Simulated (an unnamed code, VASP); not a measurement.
# Cross-check of VSeS between VASP and the unnamed code, part 2 of 2

Aim: how closely do two programs agree when they are given the same cell, functional and k mesh? Of the first pair: The structure shown is the start of the unnamed-code relaxation below; VASP solves that cell, so the two are compared at the walk's first step.

VASP 6.6.1 and the unnamed code.

So far: The structure; the unnamed code: relaxation, revPBE.

**3. VASP: single point, revPBE, start cell, pair 1**

Level of this step: revPBE, spin-polarised from a ferromagnetic start; plane waves and PAW (Se, V_sv, S) (VASP).

The same cell, functional, mesh and smearing now go to VASP, with its own data sets.

Lines of VASP's logs that name or quote its potential files are left out.

The input, INCAR:

```
SYSTEM = VSeS
PREC = Accurate
ENCUT = 400
EDIFF = 1E-06
NELM = 200
ISMEAR = -1
SIGMA = 0.05
LREAL = .FALSE.
ALGO = Normal
GGA = RE
NBANDS = 21
ISPIN = 2
MAGMOM = -0.07 0.7 -0.02
LASPH = .TRUE.
LMAXMIX = 4
LORBIT = 11
LWAVE = .FALSE.
LCHARG = .FALSE.
ISIF = 2
LDIPOL = .TRUE.
IDIPOL = 3
DIPOL = 0.5 0.5 0.321
LVHAR = .TRUE.
GGA_COMPAT = .FALSE.
NELMDL = -8
```

The input, POSCAR:

```
VSeS
1.0
    3.2397520000      0.0000000000      0.0000000000
   -1.6198760000      2.8057070000      0.0000000000
    0.0000000000      0.0000000000     29.7232900000
Se V S
1 1 1
Direct
    0.6666667261      0.3333334521      0.2709214559
    0.3333334521      0.6666669043      0.3207417483
    0.0000000000      0.0000000000      0.3705620407
```

The input, KPOINTS:

```
Automatic mesh
0
Gamma
8 8 1
0 0 0
```

PAW data sets: Se, V_sv and S (PBE family, release 64).

The run is started by

```sh
$ mpirun -np 1 vasp_std
```

Numbers of over 12 decimals in the logs are rounded to 6 here.

What it wrote:

```text
[banner, memory and clock lines left out]
running    1 mpi-ranks, on    1 nodes
 distrk:  each k-point on    1 cores,    1 groups
 distr:  one band on    1 cores,    1 groups

 POSCAR found type information on POSCAR SeV S
 POSCAR found :  3 types and       3 ions
|                                                                             |
|               ----> ADVICE to this user running VASP <----                  |
|                                                                             |
|     You enforced a specific xc type in the INCAR file but a different       |
|     [... a line on the potential file left out ...]
|     I HOPE YOU KNOW WHAT YOU ARE DOING!                                     |
|                                                                             |

 LDA part: xc-table for (Slater+PW92), standard interpolation
 POSCAR, INCAR and KPOINTS ok, starting setup
 FFT: planning ... GRIDC
 FFT: planning ... GRID_SOFT
 FFT: planning ... GRID
 WAVECAR not read
 entering main loop
       N       E                     dE             d eps       ncg     rms          rms(c)
DAV:   1     0.139022488090E+03    0.13902E+03   -0.11107E+04  1136   0.709E+02
DAV:   2    -0.915585202761E+01   -0.14818E+03   -0.14538E+03  1099   0.209E+02
DAV:   3    -0.206557326493E+02   -0.11500E+02   -0.11360E+02  1048   0.518E+01
DAV:   4    -0.208903707678E+02   -0.23464E+00   -0.23447E+00  1088   0.830E+00
DAV:   5    -0.208943609417E+02   -0.39902E-02   -0.39898E-02  1119   0.105E+00
DAV:   6    -0.208944803374E+02   -0.11940E-03   -0.11939E-03  1169   0.175E-01
DAV:   7    -0.208944847692E+02   -0.44317E-05   -0.44315E-05  1080   0.294E-02
DAV:   8    -0.208944849981E+02   -0.22893E-06   -0.22899E-06  1038   0.621E-03    0.233E+01
DAV:   9    -0.228764470248E+02   -0.19820E+01   -0.71810E+01   880   0.492E+01    0.245E+01
DAV:  10    -0.205270968799E+02    0.23494E+01   -0.12696E+02  1086   0.674E+01    0.144E+01
DAV:  11    -0.183763220958E+02    0.21508E+01   -0.51186E+00   933   0.148E+01    0.682E+00
DAV:  12    -0.178195219353E+02    0.55680E+00   -0.15984E+00  1038   0.713E+00    0.254E+00
DAV:  13    -0.177906320884E+02    0.28890E-01   -0.14186E-01  1041   0.212E+00    0.170E+00
DAV:  14    -0.177811459323E+02    0.94862E-02   -0.37961E-01   965   0.398E+00    0.137E+00
[...]
DAV:  31    -0.178392819514E+02   -0.68695E-04   -0.28742E-07   810   0.241E-03    0.922E-04
DAV:  32    -0.178393252343E+02   -0.43283E-04   -0.71690E-08   756   0.155E-03    0.744E-04
DAV:  33    -0.178393708178E+02   -0.45584E-04   -0.14407E-07   768   0.163E-03    0.942E-04
DAV:  34    -0.178393901710E+02   -0.19353E-04   -0.92258E-08   757   0.893E-04    0.114E-03
DAV:  35    -0.178393931412E+02   -0.29702E-05   -0.18580E-08   674   0.808E-04    0.630E-04
DAV:  36    -0.178393952685E+02   -0.21274E-05   -0.18944E-08   666   0.634E-04    0.200E-04
DAV:  37    -0.178393966569E+02   -0.13884E-05   -0.10607E-08   668   0.358E-04    0.929E-05
DAV:  38    -0.178393971011E+02   -0.44420E-06   -0.28099E-09   668   0.210E-04
   1 F= -.17839397E+02 E0= -.17836927E+02  d E =-.494091E-02  mag=     0.6211
```

Hardware: 1 MPI rank of Intel Xeon Platinum 8375C at 2.90GHz (Ice Lake), shared host.

OUTCAR, selected parts (step 3):

```text
ion  position               nearest neighbor table
   1  0.667  0.333  0.271-   2 2.39   2 2.39   2 2.39
   2  0.333  0.667  0.321-   1 2.39   3 2.39   3 2.39   1 2.39   1 2.39   3 2.39
   3  0.000  0.000  0.371-   2 2.39   2 2.39   2 2.39

  LATTYP: Found a hexagonal cell.
 ALAT       =     3.2397520000
 C/A-ratio  =     9.1745571883

 Subroutine GETGRP returns: Found  6 space group operations
 (whereof  6 operations were pure point group operations)

The static configuration has the point symmetry C_3v.

 Found     10 irreducible k-points:

   k-points           NKPTS =     10   k-points in BZ     NKDIM =     10   number of bands    NBANDS=     21

   dimension x,y,z NGX =    24 NGY =   24 NGZ =  196
   dimension x,y,z NGXF=    48 NGYF=   48 NGZF=  392

   ENCUT  =  400.0 eV  29.40 Ry    5.42 a.u.   5.28  5.28 48.47*2*pi/ulx,y,z

   NELECT =      25.0000    total number of electrons

 k-points in reciprocal lattice and weights: Automatic mesh
   0.00000000  0.00000000  0.00000000       0.016
   0.12500000  0.00000000  0.00000000       0.094
   0.25000000  0.00000000  0.00000000       0.094
   0.37500000  0.00000000  0.00000000       0.094
   0.50000000  0.00000000  0.00000000       0.047
   0.12500000  0.12500000  0.00000000       0.094
   0.25000000  0.12500000  0.00000000       0.188
   0.37500000  0.12500000  0.00000000       0.188
   0.25000000  0.25000000  0.00000000       0.094
   0.37500000  0.25000000  0.00000000       0.094

 dipolmoment           0.000000      0.000000      0.031017 electrons x Angstroem

 average (electrostatic) potential at core
       1 -61.4237       2 -84.0416       3 -94.5085

 E-fermi :  -2.8362

 spin component 1
 k-point     1 :       0.0000    0.0000    0.0000
  band No.  band energies     occupation
    ...
      9      -5.6533      1.00000
     10      -4.8991      1.00000
     11      -3.3202      0.99994
     12      -3.3202      0.99994
     13      -2.9808      0.94742
     14      -2.2058      0.00000
     15      -2.2058      0.00000
     16       0.6908      0.00000
     17       0.6908      0.00000
     18       1.4504      0.00000
    ...

 k-point     2 :       0.1250    0.0000    0.0000
  band No.  band energies     occupation
    ...
      9      -5.5861      1.00000
     10      -4.4885      1.00000
     11      -4.1798      1.00000
     12      -3.7429      1.00000
     13      -3.1599      0.99846
     14      -2.1284      0.00000
     15      -1.9392      0.00000
     16      -0.1472      0.00000
     17       0.4892      0.00000
     18       1.7660      0.00000
    ...

 k-point     3 :       0.2500    0.0000    0.0000
  band No.  band energies     occupation
    ...
      9      -6.2261      1.00000
     10      -5.5399      1.00000
     11      -4.3763      1.00000
     12      -4.1724      1.00000
     13      -3.4853      1.00000
     14      -1.9854      0.00000
     15      -1.8976      0.00000
     16      -0.5358      0.00000
     17       0.3064      0.00000
     18       2.5977      0.00000
    ...

 k-point     4 :       0.3750    0.0000    0.0000
  band No.  band energies     occupation
    ...
      9      -6.6035      1.00000
     10      -5.7091      1.00000
     11      -5.0598      1.00000
     12      -4.1386      1.00000
     13      -3.7546      1.00000
     14      -2.1592      0.00000
     15      -1.8342      0.00000
     16       0.1679      0.00000
     17       0.3300      0.00000
     18       3.1120      0.00000
    ...

 k-point     5 :       0.5000    0.0000    0.0000
  band No.  band energies     occupation
    ...
      9      -6.3727      1.00000
     10      -5.8194      1.00000
     11      -5.2510      1.00000
     12      -4.0370      1.00000
     13      -3.8517      1.00000
     14      -2.3006      0.00002
     15      -1.7743      0.00000
     16       0.3576      0.00000
     17       0.5775      0.00000
     18       3.0010      0.00000
    ...

 k-point     6 :       0.1250    0.1250    0.0000
  band No.  band energies     occupation
    ...
      9      -5.8056      1.00000
     10      -5.1861      1.00000
     11      -4.7961      1.00000
     12      -4.0627      1.00000
     13      -3.1422      0.99781
     14      -2.0714      0.00000
     15      -1.9427      0.00000
     16      -0.3220      0.00000
     17      -0.0735      0.00000
     18       2.3424      0.00000
    ...

  Total        2.1409273      2.1409265      2.7148289      0.0000000      0.0000000      0.0000000
  in kB       12.6958432     12.6958383     16.0991183      0.0000000      0.0000000      0.0000000
  external PRESSURE =      13.8302666 kB  Pullay stress =       0.0000000 kB

  energy-cutoff  :      400.00
  volume of cell :      270.18
      direct lattice vectors                 reciprocal lattice vectors
     3.239752000  0.000000000  0.000000000     0.308665602  0.178208202  0.000000000
    -1.619876000  2.805707000  0.000000000     0.000000000  0.356416404  0.000000000
     0.000000000  0.000000000 29.723290000     0.000000000  0.000000000  0.033643651

 POSITION                                       TOTAL-FORCE (eV/Angst)
 -----------------------------------------------------------------------------------
      1.61988      0.93524      8.05268         0.000000      0.000000     -2.191025
     -0.00000      1.87047      9.53350        -0.000000     -0.000000      2.439733
      0.00000      0.00000     11.01432        -0.000000      0.000000     -0.248708
 -----------------------------------------------------------------------------------
    total drift:                                0.000000     -0.001314      0.000652

  FREE ENERGIE OF THE ION-ELECTRON SYSTEM (eV)
  ---------------------------------------------------
  free  energy   TOTEN  =       -17.8393971011 eV

  energy  without entropy=      -17.8344561937  energy(sigma->0) =      -17.83692665

 vacuum level on the upper side and lower side of the slab         2.597         1.980

 total charge
# of ion       s       p       d       tot
------------------------------------------
    1        1.480   2.392   0.065   3.938
    2        2.258   6.254   3.066  11.578
    3        1.369   2.322   0.000   3.691
--------------------------------------------------
tot          5.107  10.968   3.132  19.207

 magnetization (x)
# of ion       s       p       d       tot
------------------------------------------
    1       -0.001  -0.031   0.005  -0.027
    2        0.009   0.006   0.602   0.617
    3       -0.001  -0.031   0.000  -0.033
--------------------------------------------------
tot          0.006  -0.056   0.607   0.558

[... 6 further parts left out ...]
```

The cell holds one magnetic atom, so no antiferromagnetic order fits into it.

**4. Comparison**

Known differences besides the potentials themselves: VASP starts from the moments at which the unnamed code ended; the unnamed code cuts the interaction across the vacuum, VASP repeats the sheet with a dipole correction (LDIPOL); the data sets hold 35 valence electrons in the unnamed code (on its default PAW (the set named soft_2) files) and 25 in VASP; the cutoff is 420 eV in the unnamed code and 400 eV in VASP; the unnamed code makes its cores anew for this functional, VASP keeps those of its PBE data sets. Total energies have different zeros and are not compared.

Forces (eV/Å; atoms numbered as in POSCAR):

| atom | unnamed code x, y, z | VASP x, y, z |
| --- | --- | --- |
| Se1 | 0.000, 0.000, -2.156 | 0.000, 0.000, -2.191 |
| V2 | 0.000, 0.000, 2.407 | 0.000, 0.000, 2.440 |
| S3 | 0.000, 0.000, -0.250 | 0.000, 0.000, -0.249 |

The forces differ by 16 meV/Å r.m.s., which is 1.5 % of the r.m.s. force of 1.096 eV/Å (both taken over all components). Moments aren't recorded for both runs of this pair, so they may hold unlike magnetic states. Where the cell holds vacuum, a pressure given here is an average over it and none of the material.

**5. The unnamed code: relaxation, revPBE**

This run makes the geometry at which the two programs are then compared.

The structure compared here is the end of the unnamed-code relaxation.

This is the run of step 2 again, met here at its other cell.

**6. VASP: single point, revPBE, relaxed cell, pair 2**

The same cell, functional, mesh and smearing now go to VASP, with its own data sets.

INCAR is that of step 3.

The input, POSCAR:

```
VSeS
1.0
    3.3085619804     -0.0000000029      0.0000000000
   -1.6542809877      2.8652987265      0.0000000000
    0.0000000000      0.0000000000     29.7232901549
Se V S
1 1 1
Direct
    0.6666666667      0.3333333333      0.2683378045
    0.3333333333      0.6666666667      0.3235802247
    0.0000000000      0.0000000000      0.3703072106
```

KPOINTS is that of step 3.

The run is started by

```sh
$ mpirun -np 1 vasp_std
```

What it wrote:

```text
[banner, memory and clock lines left out]
running    1 mpi-ranks, on    1 nodes
[...]
[... a notice as in an earlier step ...]

 LDA part: xc-table for (Slater+PW92), standard interpolation
 POSCAR, INCAR and KPOINTS ok, starting setup
[...]
entering main loop
       N       E                     dE             d eps       ncg     rms          rms(c)
DAV:   1     0.134798798179E+03    0.13480E+03   -0.11046E+04  1144   0.706E+02
DAV:   2    -0.878076478944E+01   -0.14358E+03   -0.14018E+03  1102   0.204E+02
DAV:   3    -0.211331558181E+02   -0.12352E+02   -0.12226E+02  1011   0.525E+01
DAV:   4    -0.214174882070E+02   -0.28433E+00   -0.28394E+00  1112   0.905E+00
[...]
DAV:  36    -0.180569565838E+02   -0.56743E-05   -0.49001E-08   738   0.962E-04    0.422E-04
DAV:  37    -0.180569584459E+02   -0.18621E-05   -0.40709E-08   708   0.102E-03    0.242E-04
DAV:  38    -0.180569594026E+02   -0.95672E-06   -0.97905E-09   671   0.540E-04
   1 F= -.18056959E+02 E0= -.18052640E+02  d E =-.863871E-02  mag=     0.7421
```

From OUTCAR (step 6):

```text
  Total       -0.1275359     -0.1275359     -0.1155613      0.0000000      0.0000000      0.0000000
  in kB       -0.7251655     -0.7251655     -0.6570778      0.0000000      0.0000000      0.0000000
  external PRESSURE =      -0.7024696 kB  Pullay stress =       0.0000000 kB

 POSITION                                       TOTAL-FORCE (eV/Angst)
 -----------------------------------------------------------------------------------
      1.65428      0.95510      7.97588        -0.000000     -0.000000     -0.020271
      0.00000      1.91020      9.61787        -0.000000      0.000000      0.010976
      0.00000      0.00000     11.00675         0.000000     -0.000000      0.009295
 -----------------------------------------------------------------------------------
    total drift:                                0.000000     -0.000000      0.001572

  FREE ENERGIE OF THE ION-ELECTRON SYSTEM (eV)
  ---------------------------------------------------
  free  energy   TOTEN  =       -18.0569594026 eV

  energy  without entropy=      -18.0483206956  energy(sigma->0) =      -18.05264005

 magnetization (x)
# of ion       s       p       d       tot
------------------------------------------
    1       -0.002  -0.074   0.003  -0.073
    2        0.011   0.007   0.763   0.781
    3       -0.001  -0.031   0.000  -0.032
--------------------------------------------------
tot          0.008  -0.097   0.766   0.676

[... 1 part as in an earlier step ...]

[... 2 further parts left out ...]
[key lines of the parts left out:]
E-fermi :  -2.9016
```

**7. Differences**

What differs besides the data sets and the points named for the pairs above, as far as they apply: the data sets hold 35 valence electrons in the unnamed code (on its default PAW (the set named soft_2) files) and 25 in VASP; site moments are counted in spheres of each program's own size. Total energies have different zeros and are not compared.

Both answers:

| quantity | unnamed code | VASP | difference |
| --- | --- | --- | --- |
| total moment (μB) | 0.74 | 0.74 | 0.00 |
| moment on V2 (μB) | 0.70 | 0.78 | -0.08 |
| moment on Se1 (μB) | -0.07 | -0.07 | +0.01 |

The largest component of a force difference here is 23 meV/Å. Where the cell holds vacuum, a pressure given here is an average over it and none of the material.

**8. Summary of results**

- r.m.s. force difference (single point, revPBE, start cell, pair 1): 1.5 % of the r.m.s. force
- difference in total moment (single point, revPBE, relaxed cell, pair 2): 2.8e-4 μB
- r.m.s. force difference (single point, revPBE, relaxed cell, pair 2): 9.8 meV/Å

What this shows: The r.m.s. force difference is 9.8 meV/Å (single point, revPBE, relaxed cell, pair 2), within the 12 meV/Å picked in this series as the mark of a large difference. The data sets hold unlike numbers of valence electrons (35 in the unnamed code and 25 in VASP), so part of the differences may come from the potentials. Such differences can come from data sets, numerical settings and the points named under the comparisons, not from the functional's error against experiment.

[Lines on the potential files, build, host, timing and source positions are cut from VASP's logs without a mark.]

[Logs are printed without paths, hosts, clocks, repeated set-up lines and the standing remarks that a program may print on its own settings, such as how far it seeks lower states.]

[Hosts, paths, dates, database ids (printed as entryN), source tags and the programs' standing remarks are cut or masked in the printed files.]

[VASP runs that did not converge can be left out without a line of their own.]
